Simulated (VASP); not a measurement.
# Hf7ZnHO16 (a cell with a defect) in VASP: further runs, part 2 of 2

VASP 6.6.1. The steps go on from the part before.

## 3. Electric field gradients, PBE, collinear spin

File INCAR:

```
ALGO = Normal ; EDIFF = 1E-8
ENCUT = 520 ; GGA = PE
GGA_COMPAT = False ; ISIF = 2
ISMEAR = 0 ; ISPIN = 2
LASPH = True ; LCHARG = False
LEFG = True ; LMAXMIX = 4
LORBIT = 11 ; LREAL = False
LWAVE = False ; MAGMOM = -0.01 0 0 -0.01 0 0 0 0.06 0.02 0.03 0.01 0.17 0.13 0.03 0.02 0.01 0.14 0.01 0.09 0.33 0.17 0.26 0.54 0.11 0
NBANDS = 112 ; NELECT = 178.0
NELM = 200 ; NUPDOWN = 2.0
PREC = Accurate ; SIGMA = 0.01
```

File KPOINTS:

```
Automatic mesh
0
Gamma
  1 1 1
  0.25 0.25 0.25
```

File POSCAR:

```
Hf7ZnHO16
1.0
   -0.8929106187      5.2124939765      5.2775973300
    4.2687115496      0.0000000000      5.2725637241
    5.1616221682      5.2124939765     -0.0050336059
Hf Zn O H
7 1 16 1
Direct
    0.4494914553      0.2615548405      0.0186944317
    0.9516040339      0.7758922126      0.5020924454
    0.0266029649      0.7738149246      0.9336004400
    0.5225133640      0.2766244265      0.4331166163
    0.0767972953      0.2220477774      0.4733346755
    0.5611778094      0.7390790287      0.9682782270
    0.9952312072      0.2253480546      0.0444858635
    0.4728244323      0.7256362835      0.5311011885
    0.1303065208      0.8528189019      0.5974725931
    0.6460001576      0.3455036860      0.0920084109
    0.1159191652      0.4171641264      0.1307604327
    0.6283541377      0.9356448798      0.6411310221
    0.3753673345      0.6538435962      0.8713969369
    0.8758272950      0.1652342039      0.3754460554
    0.4052809635      0.0878280656      0.3603839593
    0.9028828942      0.5824347346      0.8573998612
    0.3080075793      0.0290628420      0.0360188079
    0.8021058992      0.5330173143      0.5470315774
    0.0383390892      0.1338453889      0.7920805918
    0.5402937464      0.6218923801      0.2926608945
    0.2044448774      0.4682440586      0.4607712861
    0.7046756367      0.9632428325      0.9644719511
    0.4829822660      0.3414856121      0.7027065569
    0.9696024787      0.8721965226      0.1879051313
    0.7724843965      0.4511333063      0.6981150435
```

Potentials or basis: VASP PAW PBE potentials, release 64 (Hf_pv, Zn, O, H).

Run with:

```console
cat potpaw_PBE.64/Hf_pv/POTCAR potpaw_PBE.64/Zn/POTCAR potpaw_PBE.64/O/POTCAR potpaw_PBE.64/H/POTCAR > POTCAR
mpirun -np 1 vasp_std > vasp.out
```

OUTCAR:

```text
EDIFF = 1E-8
   ENCUT = 520
   GGA = PE
   ISIF = 2
   ISMEAR = 0
   ISPIN = 2
   LASPH = True
   LORBIT = 11
   LREAL = False
   NELECT = 178.0
   NELM = 200
   NUPDOWN = 2.0
   PREC = Accurate

 ion  position               nearest neighbor table
   1  0.449  0.262  0.019-  23 2.07  22 2.08  10 2.12  11 2.14  15 2.20  17 2.22  13 2.26   5 3.35
                             4 3.35   6 3.39   3 3.43   7 3.44   6 3.55
   2  0.952  0.776  0.502-  24 2.06   9 2.07  21 2.09  12 2.13  14 2.24  18 2.24  16 2.30   4 3.40
                             7 3.41   3 3.43   6 3.46   5 3.47   5 3.50
   3  0.027  0.774  0.934-  24 2.07  22 2.09  11 2.14   9 2.15  19 2.22  13 2.24  16 2.25   7 3.39
                             8 3.42   2 3.43   5 3.43   1 3.43   6 3.49   7 3.54
   4  0.523  0.277  0.433-  21 2.07  23 2.09  12 2.11  20 2.15  15 2.18  10 2.19  14 2.28   8 3.25
                             1 3.35   2 3.40   5 3.40   6 3.48   7 3.49
   5  0.077  0.222  0.473-  19 2.07  15 2.10   9 2.14  14 2.14  18 2.22  11 2.23  21 2.24   8 3.26
                             1 3.35   4 3.40   3 3.43   7 3.43   2 3.47   2 3.50
   6  0.561  0.739  0.968-  17 2.06  20 2.11  12 2.15  13 2.17  16 2.19  22 2.22  10 2.25   1 3.39
                             2 3.46   7 3.47   4 3.48   3 3.49   1 3.55
   7  0.995  0.225  0.044-  17 2.06  19 2.06  16 2.12  14 2.13  24 2.22  10 2.25  11 2.28   3 3.39
                             2 3.41   5 3.43   1 3.44   6 3.47   4 3.49   3 3.54
   8  0.473  0.726  0.531-  20 1.96  15 2.12  13 2.18   9 2.19  18 2.20  23 2.32   4 3.25   5 3.26
                             3 3.42
   9  0.130  0.853  0.597-   2 2.07   5 2.14   3 2.15   8 2.19
  10  0.646  0.346  0.092-   1 2.12   4 2.19   6 2.25   7 2.25
  11  0.116  0.417  0.131-   3 2.14   1 2.14   5 2.23   7 2.28
  12  0.628  0.936  0.641-   4 2.11   2 2.13   6 2.15
  13  0.375  0.654  0.871-   6 2.17   8 2.18   3 2.24   1 2.26
  14  0.876  0.165  0.375-   7 2.13   5 2.14   2 2.24   4 2.28
  15  0.405  0.088  0.360-   5 2.10   8 2.12   4 2.18   1 2.20
  16  0.903  0.582  0.857-   7 2.12   6 2.19   3 2.25   2 2.30
  17  0.308  0.029  0.036-   7 2.06   6 2.06   1 2.22
  18  0.802  0.533  0.547-  25 0.98   8 2.20   5 2.22   2 2.24
  19  0.038  0.134  0.792-   7 2.06   5 2.07   3 2.22
  20  0.540  0.622  0.293-   8 1.96   6 2.11   4 2.15
  21  0.204  0.468  0.461-   4 2.07   2 2.09   5 2.24
  22  0.705  0.963  0.964-   1 2.08   3 2.09   6 2.22
  23  0.483  0.341  0.703-   1 2.07   4 2.09   8 2.32
  24  0.970  0.872  0.188-   2 2.06   3 2.07   7 2.22
  25  0.772  0.451  0.698-  18 0.98

  LATTYP: Found a base centered monoclinic cell.
 ALAT       =    10.3232492453
 B/A-ratio  =     1.0098552990
 C/A-ratio  =     0.6571515134
 COS(beta)  =    -0.6284796799

  Lattice vectors:

 A1 = (  -5.1616221683,   5.2124939765,   0.0050336059)
 A2 = (  -5.1616221682,  -5.2124939765,   0.0050336059)
 A3 = (   4.2687115496,   0.0000000000,   5.2725637241)

Analysis of symmetry for initial positions (statically):
=====================================================================
 Subroutine PRICEL returns:
 Original cell was already a primitive cell.
[... 633 lines left out ...]
    100       8.4327      0.00000
    101       8.5279      0.00000
 [bands above 101 left out]

------------------------ aborting loop because EDIFF is reached ----------------------------------------

  FORCE on cell =-STRESS in cart. coord.  units (eV):
  Direction    XX          YY          ZZ          XY          YZ          ZX
  --------------------------------------------------------------------------------------
  -------------------------------------------------------------------------------------
  Total       -9.3359371    -11.1702627    -13.3760587      0.2701955      1.8449043      0.2351527
  in kB      -52.6795595    -63.0300435    -75.4766100      1.5246223     10.4101757      1.3268877
  external PRESSURE =     -63.7287377 kB  Pullay stress =       0.0000000 kB

 VOLUME and BASIS-vectors are now :
 -----------------------------------------------------------------------------
  energy-cutoff  :      520.00
  volume of cell :      283.94
      direct lattice vectors                 reciprocal lattice vectors
    -0.892910619  5.212493977  5.277597330    -0.096792351  0.095923372  0.078363895
     4.268711550  0.000000000  5.272563724     0.096977163 -0.095923372  0.111147536
     5.161622168  5.212493977 -0.005033606     0.096792351  0.095923372 -0.078363895

 POSITION                                       TOTAL-FORCE (eV/Angst)
 -----------------------------------------------------------------------------------
      0.81164      2.44042      3.75121        -0.068262      0.003426      0.138245
      5.05397      7.57738      9.11060        -0.050905      0.007107      0.053256
      8.09833      5.00505      4.21569         0.083781     -0.024092      0.167341
      2.94986      4.98122      4.21395        -0.038893      0.026875      0.117547
      3.32246      2.86756      1.57368         0.103992      0.050683     -0.017065
      7.65172      7.97228      6.85364         0.058911      0.091126      0.110388
[... 17 lines left out ...]
      3.82728      6.03350      9.71494         0.018872      0.059993     -0.022702
      4.83940      7.66549      6.45198         0.034332      0.063749     -0.050748
 -----------------------------------------------------------------------------------
    total drift:                                0.000581     -0.000436      0.001247

  FREE ENERGIE OF THE ION-ELECTRON SYSTEM (eV)
  ---------------------------------------------------
  free  energy   TOTEN  =      -232.8157235031 eV

  energy  without entropy=     -232.8157235031  energy(sigma->0) =     -232.81572350

 Electric field gradients (V/A^2)
---------------------------------------------------------------------
 ion       V_xx      V_yy      V_zz      V_xy      V_xz      V_yz
---------------------------------------------------------------------
   1     -12.583   -60.745    73.328    12.145    -9.805   -18.303
   2     -64.982   -43.641   108.623    22.545   -62.679   -33.561
   3     -30.040   -58.852    88.892   -28.430   -17.550    26.404
   4      48.831   -73.068    24.236   -18.390   -81.473    45.525
   5      41.088   -47.482     6.394   -25.725   -23.488    -0.500
   6      -4.581   -61.275    65.856     6.702   -24.879    43.967
[... 17 lines left out ...]
  24      -5.503    10.963    -5.459     0.271    -7.110     8.036
  25      -5.259     3.481     1.779    17.809   -17.510   -23.198
---------------------------------------------------------------------

 Electric field gradients after diagonalization (V/A^2)
 (convention: |V_zz| > |V_xx| > |V_yy|)
----------------------------------------------------------------------
 ion       V_xx      V_yy      V_zz     asymmetry (V_yy - V_xx)/ V_zz
----------------------------------------------------------------------
   1     -65.418   -11.807    77.225       0.694
   2     -88.512   -48.753   137.265       0.290
   3     -77.470   -19.967    97.437       0.590
   4     -92.847   -35.665   128.513       0.445
   5     -55.179    -2.775    57.954       0.904
   6     -77.719    -7.218    84.937       0.830
[... 17 lines left out ...]
  24     -14.080    -0.488    14.567       0.933
  25     -20.616   -19.097    39.713       0.038
----------------------------------------------------------------------

           NMR quadrupolar parameters

 Cq : quadrupolar parameter    Cq=e*Q*V_zz/h
 eta: asymmetry parameters     (V_yy - V_xx)/ V_zz
 Q  : nuclear electric quadrupole moment in mb (millibarn)
----------------------------------------------------------------------
 ion       Cq(MHz)       eta       Q (mb)
----------------------------------------------------------------------
   1       0.187       0.694       1.000
   2       0.332       0.290       1.000
   3       0.236       0.590       1.000
   4       0.311       0.445       1.000
   5       0.140       0.904       1.000
   6       0.205       0.830       1.000
[... 17 lines left out ...]
  24       0.035       0.933       1.000
  25       0.096       0.038       1.000
----------------------------------------------------------------------

 total charge

# of ion       s       p       d       tot
------------------------------------------
    1        0.308   6.604   1.439   8.351
    2        0.307   6.593   1.435   8.336
    3        0.302   6.578   1.391   8.272
    4        0.307   6.599   1.435   8.341
    5        0.304   6.580   1.409   8.293
    6        0.302   6.575   1.392   8.269
[... 17 lines left out ...]
   24        1.563   3.499   0.000   5.062
   25        0.614   0.126   0.000   0.739
--------------------------------------------------
tot         28.140 102.516  19.778 150.434

 magnetization (x)

# of ion       s       p       d       tot
------------------------------------------
    1       -0.002  -0.004  -0.020  -0.026
    2       -0.001  -0.001  -0.008  -0.010
    3       -0.001  -0.001  -0.010  -0.011
    4       -0.002  -0.004  -0.019  -0.026
    5       -0.001   0.000  -0.003  -0.003
    6       -0.001   0.002  -0.013  -0.012
[... 17 lines left out ...]
   24        0.001   0.085   0.000   0.086
   25       -0.000   0.000   0.000   0.000
--------------------------------------------------
tot          0.013   1.683  -0.021   1.675
```

Run time: 12 min. Hardware: 1 thread of Intel Xeon 8259CL, shared host; peak memory 0.58 GiB.

What came out:

```yaml
Free_energy: -232.8157 eV
Largest_force: 0.236 eV/Å
Net_moment: 2.00 μB per cell
Site_moments: Hf -0.03, -0.01, -0.00 (each value once); Zn +0.05; O +0.02, +0.01, +0.13, +0.11, +0.12, +0.07, +0.28, +0.14, +0.22, +0.46, +0.09 (each value once); H +0.00 μB
Largest_electric_field_gradient_by_atom: Hf +77.2, +137.3, +97.4, +128.5, +58.0, +84.9, +139.0; Zn +34.8; O +20.3, +11.1, +12.7, +18.5, +37.4, +14.7, +22.9, +9.4, +26.6, +100.4, -14.3, -51.3, +27.9, +48.4, +120.6, +14.6; H +39.7 V/Å²
Valence_electrons_inside_the_program's_atomic_spheres: Hf 8.35, 8.34, 8.27, 8.29, 8.33 (each value once); Zn 10.60; O 5.09, 5.08, 5.05, 5.02, 5.06, 5.13, 5.07, 4.99, 5.03, 4.95 (each value once); H 0.74
```

Forces in eV/Å, atoms in the order of the input:
```
Hf  -0.068  0.003  0.138
Hf  -0.051  0.007  0.053
Hf   0.084 -0.024  0.167
Hf  -0.039  0.027  0.118
Hf   0.104  0.051 -0.017
Hf   0.059  0.091  0.110
Hf  -0.022 -0.039 -0.150
Zn   0.012  0.042  0.027
O    0.159 -0.105 -0.101
O   -0.006 -0.043 -0.116
O   -0.111  0.041 -0.020
O   -0.071 -0.024  0.015
O    0.071  0.153 -0.094
O   -0.051  0.015  0.129
O    0.116 -0.133  0.039
O    0.063 -0.007  0.027
O   -0.035  0.038  0.057
O   -0.136  0.003  0.110
O   -0.052 -0.012 -0.028
O   -0.120 -0.159 -0.126
O   -0.040 -0.017 -0.059
O    0.038 -0.032 -0.061
O    0.042  0.000 -0.144
O    0.019  0.060 -0.023
H    0.034  0.064 -0.051
```

Electric field gradients, principal values (V/Å²):
| atom | least | middle | greatest (by size) |
| --- | --- | --- | --- |
| 1 Hf | -11.807 | -65.418 | 77.225 |
| 2 Hf | -48.753 | -88.512 | 137.265 |
| 3 Hf | -19.967 | -77.470 | 97.437 |
| 4 Hf | -35.665 | -92.847 | 128.513 |
| 5 Hf | -2.775 | -55.179 | 57.954 |
| 6 Hf | -7.218 | -77.719 | 84.937 |
| 7 Hf | -30.297 | -108.683 | 138.980 |
| 8 Zn | -10.337 | -24.477 | 34.814 |
| 9 O | -9.181 | -11.132 | 20.313 |
| 10 O | -4.460 | -6.651 | 11.112 |
| 11 O | -3.246 | -9.416 | 12.662 |
| 12 O | -2.887 | -15.601 | 18.488 |
| 13 O | -10.820 | -26.623 | 37.444 |
| 14 O | -4.071 | -10.621 | 14.692 |
| 15 O | -9.879 | -13.048 | 22.927 |
| 16 O | -2.140 | -7.221 | 9.361 |
| 17 O | -4.762 | -21.810 | 26.572 |
| 18 O | -30.093 | -70.272 | 100.365 |
| 19 O | 2.703 | 11.613 | -14.316 |
| 20 O | 14.847 | 36.502 | -51.349 |
| 21 O | -8.477 | -19.397 | 27.874 |
| 22 O | -16.143 | -32.270 | 48.413 |
| 23 O | -53.500 | -67.108 | 120.608 |
| 24 O | -0.488 | -14.080 | 14.567 |
| 25 H | -19.097 | -20.616 | 39.713 |

Caveat: the k points lie up to 0.55 Å⁻¹ apart; the cell carries a net charge on a neutralising background, which shifts energy and pressure; the cell is charged against a uniform background, so pressure and absolute levels hang on convention; without QUAD_EFG the Cq values of the log hold for a quadrupole moment of 1 mb, not for the nuclei; the total moment is fixed, so each spin has its own Fermi level and the state may be an excited one.
